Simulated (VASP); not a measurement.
## Ca4Zn7Sb8 (a cell with a defect): single point with PBE

Ca4Zn7Sb8 (a cell with a defect):

```
Zn Ca Sb
1.0
     8.99449    0.00000    0.00000
    -4.49725    7.78946    0.00000
     0.00000    0.00000    7.55853
Zn Ca Sb
7 4 8
Direct
  0.17450 0.33674 0.64572
  0.34161 0.16197 0.36486
  0.34161 0.67861 0.36487
  0.66430 0.33985 0.62535
  0.82787 0.16342 0.35999
  0.66431 0.82344 0.62535
  0.11252 0.80574 0.58449
  0.00096 0.00720 0.99917
  0.00096 0.49274 0.99917
  0.51160 0.00529 0.00669
  0.48967 0.49432 0.99703
  0.17119 0.33508 0.26929
  0.32750 0.15056 0.73673
  0.16541 0.83219 0.24007
  0.32750 0.67592 0.73673
  0.67564 0.34862 0.26387
  0.83129 0.16514 0.73491
  0.67563 0.82599 0.26387
  0.82296 0.66097 0.76229
```

* Program: VASP 6.6.1
* Task: single point
* Functional: PBE
* Potentials or basis: VASP PAW PBE potentials, release 64 (Zn, Ca_sv, Sb)
* Cutoff: 520 eV
* k mesh: 2 × 2 × 2
* Occupations: gaussian, width 0.1 eV
* Spin: no spin polarisation

```yaml
Pressure: -1.1 GPa
Largest_force: 0.385 eV/Å
Band_gap_on_the_k_mesh: none (metal or under the smearing width)
```

Forces in eV/Å, atoms in the order of the input:
```
Zn  -0.029 -0.017 -0.002
Zn  -0.024 -0.008 -0.035
Zn  -0.020 -0.016 -0.035
Zn   0.004  0.001 -0.023
Zn  -0.002  0.000 -0.011
Zn   0.004  0.002 -0.023
Zn   0.264  0.153  0.236
Ca  -0.003 -0.027 -0.019
Ca  -0.025  0.011 -0.019
Ca  -0.049 -0.028  0.003
Ca   0.008  0.005 -0.021
Sb  -0.022 -0.013 -0.027
Sb  -0.013 -0.001  0.004
Sb  -0.062 -0.034  0.059
Sb  -0.008 -0.013  0.001
Sb  -0.007 -0.002 -0.015
Sb  -0.017 -0.010  0.009
Sb  -0.006 -0.006 -0.018
Sb   0.008  0.004 -0.062
```

Stress tensor (GPa, compression positive):
```
-1.04  0.29 -0.26
 0.29 -1.38 -0.15
-0.26 -0.15 -1.00
```

Levels at points of the mesh, in eV from the Fermi level:
```csv
k point,band 80,band 81,band 82,band 83,band 84,band 85
"(0.00, 0.00, 0.00)",-0.31,0.54,0.62,0.70,0.73,0.97
"(0.50, 0.00, 0.00)",-0.29,-0.15,-0.09,0.06,1.49,1.72
"(0.00, 0.50, 0.00)",-0.31,-0.20,-0.17,0.04,1.45,1.72
"(0.50, 0.50, 0.00)",-0.31,-0.20,-0.17,0.04,1.45,1.72
"(0.00, 0.00, 0.50)",-0.09,-0.03,0.06,0.14,0.77,1.47
"(0.50, 0.00, 0.50)",-0.73,-0.54,-0.25,-0.04,1.51,1.56
"(0.00, 0.50, 0.50)",-0.70,-0.45,-0.26,-0.09,1.53,1.58
"(0.50, 0.50, 0.50)",-0.70,-0.45,-0.26,-0.09,1.53,1.58
```

It took 35 min on 1 thread of Intel(R) Xeon(R) Platinum 8488C (Sapphire Rapids), with other jobs on the host, peak memory 0.75 GiB.

Caveat: the k mesh is coarse (spacing up to 0.42 Å⁻¹), so the values aren't converged. Spin-orbit coupling is left out, which matters for the levels of Sb.
